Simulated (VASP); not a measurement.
# Be5Au (F-43m) in VASP: further runs, part 3 of 3

VASP 6.6.1.

**5. Single point, r2SCAN**

This run uses another cell than the first one, of 9.32 Å³/atom.

POSCAR

```
Be5Au
1.0
    0.0000000000      3.0351345130      3.0351345130
    3.0351345130      0.0000000000      3.0351345130
    3.0351345130      3.0351345130      0.0000000000
Be Au
5 1
Direct
    0.3752986442      0.8741040673      0.3752986442
    0.3752986442      0.3752986442      0.8741040673
    0.3752986442      0.3752986442      0.3752986442
    0.8741040673      0.3752986442      0.3752986442
    0.7500000000      0.7500000000      0.7500000000
    0.0000000000      0.0000000000      0.0000000000
```

INCAR.step1

```
ALGO = Normal ; EDIFF = 1E-4
ENCUT = 520 ; GGA = PE
ISMEAR = 0 ; LASPH = True
LCHARG = False ; LREAL = False
LWAVE = True ; NBANDS = 20
NELM = 60 ; PREC = Accurate
SIGMA = 0.1
```

INCAR.step2

```
ALGO = Normal ; EDIFF = 1E-6
ENCUT = 520 ; ISIF = 2
ISMEAR = 0 ; ISTART = 1
LASPH = True ; LCHARG = False
LMIXTAU = True ; LREAL = False
LWAVE = False ; METAGGA = R2SCAN
NBANDS = 20 ; NELM = 60
PREC = Accurate ; SIGMA = 0.1
```

KPOINTS

```
k-points
0
Gamma
  10 10 10
```

Potentials or basis: VASP PAW PBE potentials, release 64 (Be, Au).

Launch:

```bash
$ cat potpaw_PBE.64/Be/POTCAR potpaw_PBE.64/Au/POTCAR > POTCAR
$ cp INCAR.step1 INCAR
$ mpirun -np 1 vasp_std > vasp.out
$ cp INCAR.step2 INCAR
$ mpirun -np 1 vasp_std > vasp.out
```

OUTCAR:

```text
EDIFF = 1E-6
   ENCUT = 520
   ISIF = 2
   ISMEAR = 0
   ISTART = 1
   LASPH = True
   LREAL = False
   METAGGA = R2SCAN
   NELM = 60
   PREC = Accurate

 ion  position               nearest neighbor table
   1  0.375  0.874  0.375-   2 2.14   3 2.14   4 2.14   2 2.15   3 2.15   4 2.15   6 2.52   6 2.52
                             6 2.52
   2  0.375  0.375  0.874-   1 2.14   3 2.14   4 2.14   3 2.15   1 2.15   4 2.15   6 2.52   6 2.52
                             6 2.52
   3  0.375  0.375  0.375-   1 2.14   2 2.14   4 2.14   2 2.15   1 2.15   4 2.15   6 2.52   6 2.52
                             6 2.52
   4  0.874  0.375  0.375-   1 2.14   2 2.14   3 2.14   3 2.15   2 2.15   1 2.15   6 2.52   6 2.52
                             6 2.52
   5  0.750  0.750  0.750-   6 2.63   6 2.63   6 2.63   6 2.63
   6  0.000  0.000  0.000-   1 2.52   2 2.52   4 2.52   3 2.52   3 2.52   3 2.52   2 2.52   1 2.52
                             4 2.52   1 2.52   2 2.52   4 2.52   5 2.63   5 2.63   5 2.63   5 2.63

  LATTYP: Found a face centered cubic cell.
 ALAT       =     6.0702690260

  Lattice vectors:

 A1 = (   0.0000000000,   3.0351345130,   3.0351345130)
 A2 = (   3.0351345130,   0.0000000000,   3.0351345130)
 A3 = (   3.0351345130,   3.0351345130,   0.0000000000)

Analysis of symmetry for initial positions (statically):
=====================================================================
 Subroutine PRICEL returns:
 Original cell was already a primitive cell.

 Routine SETGRP: Setting up the symmetry group for a
 face centered cubic supercell.

 Subroutine GETGRP returns: Found 24 space group operations
 (whereof 24 operations were pure point group operations)
 out of a pool of 48 trial point group operations.

The static configuration has the point symmetry T_d .

Analysis of symmetry for dynamics (positions and initial velocities):
=====================================================================
 Subroutine PRICEL returns:
 Original cell was already a primitive cell.

[... 137 lines left out ...]
  Fermi-wavevector in a.u.,A,eV,Ry     =   1.181118  2.231990 18.980671  1.395040
  Thomas-Fermi vector in A             =   2.317398
   LORBIT       =      0    0 simple, 1 ext, 2 COOP (PROOUT), +10 PAW based schemes
   METAGGA = R2SCAN    functional components
   LHFCALC =     F    Hartree Fock is set to
   AEXX    =    0.0000 exact exchange contribution
   IVDW    =     0    specifies the selected vdW correction
   LEPSILON=     F    determine dielectric tensor
   LRPA    =     F    only Hartree local field effects (RPA)
 non-spin polarized calculation
 Gauss-broadening in eV      SIGMA  =   0.10
  energy-cutoff  :      520.00
  volume of cell :       55.92
 maximum number of plane-waves:      1524
   NGX = 15   NGY = 15   NGZ = 15

 number of electron      21.0000002 magnetization

 Free energy of the ion-electron system (eV)
  ---------------------------------------------------
  ext. energy  EPLUGINS =         0.00000000
  ---------------------------------------------------
  free energy    TOTEN  =       -72.84590142 eV

  energy without entropy =      -72.84028577  energy(sigma->0) =      -72.84309360

 E-fermi :   8.8526     XC(G=0): -12.1724

 val. band max:        8.8454426492   @ k =   0.2000   0.1000   0.0000
 cond. band min:       8.9455260601   @ k =  -0.4000   0.3000   0.1000
 fundamental gap:      0.1000834109
 Fermi energy:         8.8526277302

 k-point     1 :       0.0000    0.0000    0.0000
  band No.  band energies     occupation
      1      -3.9058      2.00000
      2       0.8837      2.00000
      3       0.8837      2.00000
      4       0.8837      2.00000
      5       1.4044      2.00000
      6       1.4044      2.00000
[... 541 lines left out ...]
     19      17.4229      0.00000
     20      17.7601      0.00000

 [... further k-points ...]

------------------------ aborting loop because EDIFF is reached ----------------------------------------

  FORCE on cell =-STRESS in cart. coord.  units (eV):
  Direction    XX          YY          ZZ          XY          YZ          ZX
  --------------------------------------------------------------------------------------
  -------------------------------------------------------------------------------------
  Total        0.7407876      0.7407876      0.7407876     -0.0000000      0.0000000      0.0000000
  in kB       21.2246468     21.2246468     21.2246468     -0.0000000      0.0000000      0.0000000
  external PRESSURE =      21.2246468 kB  Pullay stress =       0.0000000 kB

 VOLUME and BASIS-vectors are now :
 -----------------------------------------------------------------------------
  energy-cutoff  :      520.00
  volume of cell :       55.92
      direct lattice vectors                 reciprocal lattice vectors
     0.000000000  3.035134513  3.035134513    -0.164737345  0.164737345  0.164737345
     3.035134513  0.000000000  3.035134513     0.164737345 -0.164737345  0.164737345
     3.035134513  3.035134513  0.000000000     0.164737345  0.164737345 -0.164737345

 POSITION                                       TOTAL-FORCE (eV/Angst)
 -----------------------------------------------------------------------------------
      3.79211      2.27816      3.79211        -0.002494      0.002494     -0.002494
      3.79211      3.79211      2.27816        -0.002494     -0.002494      0.002494
      2.27816      2.27816      2.27816         0.002494      0.002494      0.002494
      2.27816      3.79211      3.79211         0.002494     -0.002494     -0.002494
      4.55270      4.55270      4.55270         0.000000      0.000000      0.000000
      0.00000      0.00000      0.00000         0.000000      0.000000      0.000000
 -----------------------------------------------------------------------------------
    total drift:                               -0.000000     -0.000000     -0.000000

  FREE ENERGIE OF THE ION-ELECTRON SYSTEM (eV)
  ---------------------------------------------------
  free  energy   TOTEN  =       -72.8459014244 eV

  energy  without entropy=      -72.8402857748  energy(sigma->0) =      -72.84309360
```

OSZICAR.step1:

```text
N       E                     dE             d eps       ncg     rms          rms(c)
DAV:   1     0.594892004203E+02    0.59489E+02   -0.89518E+03  1904   0.908E+02
DAV:   2    -0.250002668233E+02   -0.84489E+02   -0.80239E+02  2100   0.195E+02
DAV:   3    -0.278272867913E+02   -0.28270E+01   -0.27897E+01  2628   0.342E+01
DAV:   4    -0.278466908758E+02   -0.19404E-01   -0.19384E-01  2212   0.296E+00
DAV:   5    -0.278468771132E+02   -0.18624E-03   -0.18622E-03  2416   0.321E-01    0.158E+01
DAV:   6    -0.233539491598E+02    0.44929E+01   -0.29317E+01  1964   0.465E+01    0.148E+01
DAV:   7    -0.226535251901E+02    0.70042E+00   -0.26437E+00  2156   0.160E+01    0.345E+00
DAV:   8    -0.225986377573E+02    0.54887E-01   -0.21885E-01  2144   0.378E+00    0.804E-01
DAV:   9    -0.225851666021E+02    0.13471E-01   -0.12710E-02  2272   0.116E+00    0.270E-01
DAV:  10    -0.225841754061E+02    0.99120E-03   -0.10278E-03  2164   0.216E-01    0.431E-02
DAV:  11    -0.225841734573E+02    0.19488E-05   -0.42269E-05  1232   0.559E-02
   1 F= -.22584173E+02 E0= -.22581107E+02  d E =-.613376E-02
```

Wall time 57 s (1 thread of Intel Xeon 6975P-C (Granite Rapids), shared host); peak memory 0.21 GiB.

What came out:

```yaml
Free_energy: -72.8459 eV
Pressure: 2.1 GPa
Largest_force: 0.004 eV/Å
Band_gap_on_the_k_mesh: zero (an odd number of electrons rules out a gap without spin polarisation)
```

Forces in eV/Å, atoms in the order of the input:
```
Be  -0.002  0.002 -0.002
Be  -0.002 -0.002  0.002
Be   0.002  0.002  0.002
Be   0.002 -0.002 -0.002
Be   0.000  0.000  0.000
Au   0.000  0.000  0.000
```

Levels at points of the mesh, in eV from the Fermi level:
| k point | band 7 | band 8 | band 9 | band 10 | band 11 | band 12 | band 13 | band 14 |
| --- | --- | --- | --- | --- | --- | --- | --- | --- |
| (0.00, 0.00, 0.00) | -4.67 | -1.56 | -1.56 | -1.56 | 1.58 | 1.85 | 1.85 | 1.85 |
| (0.50, 0.00, 0.00) | -6.88 | -4.10 | -2.90 | -2.90 | 0.81 | 0.81 | 1.86 | 4.48 |
| (0.50, 0.50, 0.00) | -6.79 | -5.30 | -5.30 | -3.80 | -1.75 | 4.59 | 5.48 | 5.48 |

Caveat: the PAW data sets were made with another functional, which shifts forces and pressure a little; spin-orbit coupling is left out, which moves the levels of the heavy elements.

**6. Single point, r2SCAN**

This run uses another cell than the first one, of 9.45 Å³/atom.

POSCAR

```
Be5Au
1.0
    0.0000000000      3.0487733201      3.0487733201
    3.0487733201      0.0000000000      3.0487733201
    3.0487733201      3.0487733201      0.0000000000
Be Au
5 1
Direct
    0.3752773569      0.8741679293      0.3752773569
    0.3752773569      0.3752773569      0.8741679293
    0.3752773569      0.3752773569      0.3752773569
    0.8741679293      0.3752773569      0.3752773569
    0.7500000000      0.7500000000      0.7500000000
    0.0000000000      0.0000000000      0.0000000000
```

INCAR.step1

```
PREC = Accurate
ENCUT = 520
ISMEAR = 0
SIGMA = 0.1
LREAL = False
LASPH = True
NELM = 100
NBANDS = 20
GGA = PE
ALGO = Normal
EDIFF = 1E-4
LWAVE = True
LCHARG = False
```

INCAR.step2

```
PREC = Accurate
ENCUT = 520
EDIFF = 1E-7
ISMEAR = 0
SIGMA = 0.1
LREAL = False
LASPH = True
NELM = 100
ALGO = Normal
ISIF = 2
LWAVE = False
LCHARG = False
METAGGA = R2SCAN
LMIXTAU = True
NBANDS = 20
ISTART = 1
```

KPOINTS

```
Automatic mesh
0
Gamma
  10 10 10
```

Potentials or basis: VASP PAW PBE potentials, release 64 (Be, Au).

Launch:

```bash
$ cat potpaw_PBE.64/Be/POTCAR potpaw_PBE.64/Au/POTCAR > POTCAR
$ cp INCAR.step1 INCAR
$ mpirun -np 1 vasp_std > vasp.out
$ cp INCAR.step2 INCAR
$ mpirun -np 1 vasp_std > vasp.out
```

It took 56 s on 1 thread of Intel Xeon 6975P-C (Granite Rapids), shared host; peak memory 0.21 GiB.

It converged, with:

```
Free energy            : -72.8512 eV
Pressure               : 0.1 GPa
Largest force          : 0.004 eV/Å
Band gap on the k mesh : zero (an odd number of electrons rules out a gap without spin polarisation)
```

Forces on the atoms (eV/Å):
```
Be  -0.002  0.002 -0.002
Be  -0.002 -0.002  0.002
Be   0.002  0.002  0.002
Be   0.002 -0.002 -0.002
Be   0.000  0.000  0.000
Au   0.000  0.000  0.000
```

Levels at points of the mesh, in eV from the Fermi level:
| k point | band 6 | band 7 | band 8 | band 9 | band 10 | band 11 | band 12 | band 13 | band 14 | band 15 |
| --- | --- | --- | --- | --- | --- | --- | --- | --- | --- | --- |
| (0.00, 0.00, 0.00) | -7.36 | -4.61 | -1.54 | -1.54 | -1.54 | 1.54 | 1.83 | 1.83 | 1.83 | 3.86 |
| (0.50, 0.00, 0.00) | -6.88 | -6.81 | -4.06 | -2.86 | -2.86 | 0.79 | 0.79 | 1.81 | 4.45 | 5.66 |
| (0.50, 0.50, 0.00) | -6.72 | -6.72 | -5.24 | -5.24 | -3.78 | -1.76 | 4.59 | 5.45 | 5.45 | 6.29 |

Caveat: the PAW data sets were made with another functional, which shifts forces and pressure a little; spin-orbit coupling is left out, which moves the levels of the heavy elements.

**7. Overview**

```csv
cell,gap on the mesh (eV),pressure (GPa),largest force (eV/Å)
"a = 4.154 Å, angles 60.0°, 6 atoms",none,20.2,0.01
"a = 4.224 Å, angles 60.0°, 6 atoms",none,10.2,0.01
"a = 4.265 Å, angles 60.0°, 6 atoms",none,5.2,0.01
"a = 4.292 Å, angles 60.0°, 6 atoms",none,2.1,-
"a = 4.312 Å, angles 60.0°, 6 atoms",none,0.1,-
```

Alike in all rows: task single point; level r2SCAN; potentials or basis VASP PAW PBE potentials, release 64 (Be, Au); no spin polarisation; k mesh 10 × 10 × 10; cutoff (eV) 520; smearing gaussian 0.1 eV.

Caveats: the PAW data sets were made with another functional, which shifts forces and pressure a little; spin-orbit coupling is left out, which moves the levels of the heavy elements; the cell stands under pressure (at least some runs).

Absolute energies hang on the potentials; compare differences alone.
